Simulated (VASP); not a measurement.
## TiSi2: pressure against volume scale, fitted and tested on a withheld row

System: TiSi2, 2 Ti and 4 Si in the cell, space group Cmcm. From the study “TiSi2: structure and properties in VASP”.

Method: PBE with D3(BJ); plane waves and PAW (Ti_sv, Si) (VASP 6.6.1). Settings shared by all rows: PAW datasets (Ti_sv, Si), PAW release PBE 64, 8×8×8 k-mesh, ENCUT 400 eV, ISMEAR 0, SIGMA 0.05 eV. No search among competing phases was made, and a listed structure need not be the one stable at ambient conditions. All values are for a static lattice at zero temperature.

Computed values, one withheld:

```tsv
volume scale	pressure (GPa)
0.94	10.77
0.96	6.78
0.98	3.20
1	-0.03
1.02	?
1.04	-5.53
1.06	-7.88
```

**Question.** What pressure should the row at volume scale = 1.02 hold? Fit a suitable law to the other rows.

**Law.** The bulk modulus is B = −dP/d ln V, and it changes with volume, so the pressure is fitted as a parabola in u = ln(V/1). In symbols, P = c0 + c1 u + c2 u², with pressure in GPa.

**Fit.** Least squares on 6 rows gives c0 = -0.034958, c1 = -153.776 and c2 = 333.332.

```tsv
volume scale	u	computed	fit	computed − fit
0.94	-0.061875	10.77	10.756	0.014
0.96	-0.040822	6.78	6.798	-0.018
0.98	-0.020203	3.20	3.208	-0.008
1	0	-0.03	-0.035	0.005
1.04	0.039221	-5.53	-5.553	0.023
1.06	0.058269	-7.88	-7.864	-0.016
```

At V = 1, where u = 0, the slope gives B = −dP/d ln V = 154 GPa. The fit crosses zero pressure at u = -2.3e-4, V = 0.9998.

Shape and fractional positions are held, so this modulus can lie above that of a cell free to relax.

**Prediction.** At volume scale = 1.02, u = 0.019803, so the law predicts -2.949 GPa. The computed value is -2.93 GPa, 0.019 above the prediction (0.7 % of it). The row lies between fitted rows, so this is an interpolation. The miss is 1.3 times the rms residual of the fit, 0.015.

Wall times in the study that this comes from, which may hold more runs than are used here (VASP, SCF, PBE+D3(BJ), TiSi2, 6 atoms, k-mesh 8×8×8, cutoff 400 eV): 7 runs, 26 to 28 s each, on 4 MPI ranks of Intel Xeon Platinum 8259CL at 2.50GHz (Skylake/Cascade Lake), shared host.

[Lines on the potential files, build, host, timing and source positions are cut from VASP's logs without a mark.]

[Logs are printed without paths, hosts, clocks, repeated set-up lines and the standing remarks that a program may print on its own settings, such as how far it seeks lower states.]

[Hosts, paths, dates, database ids (printed as entryN), source tags and the programs' standing remarks are cut or masked in the printed files.]

[A measured line is paired with the nearest computed mode of its activity, which favours agreement.]

[In band tables of VASP the shares of atoms and orbitals are scaled to a sum of 1 inside the atoms' spheres.]
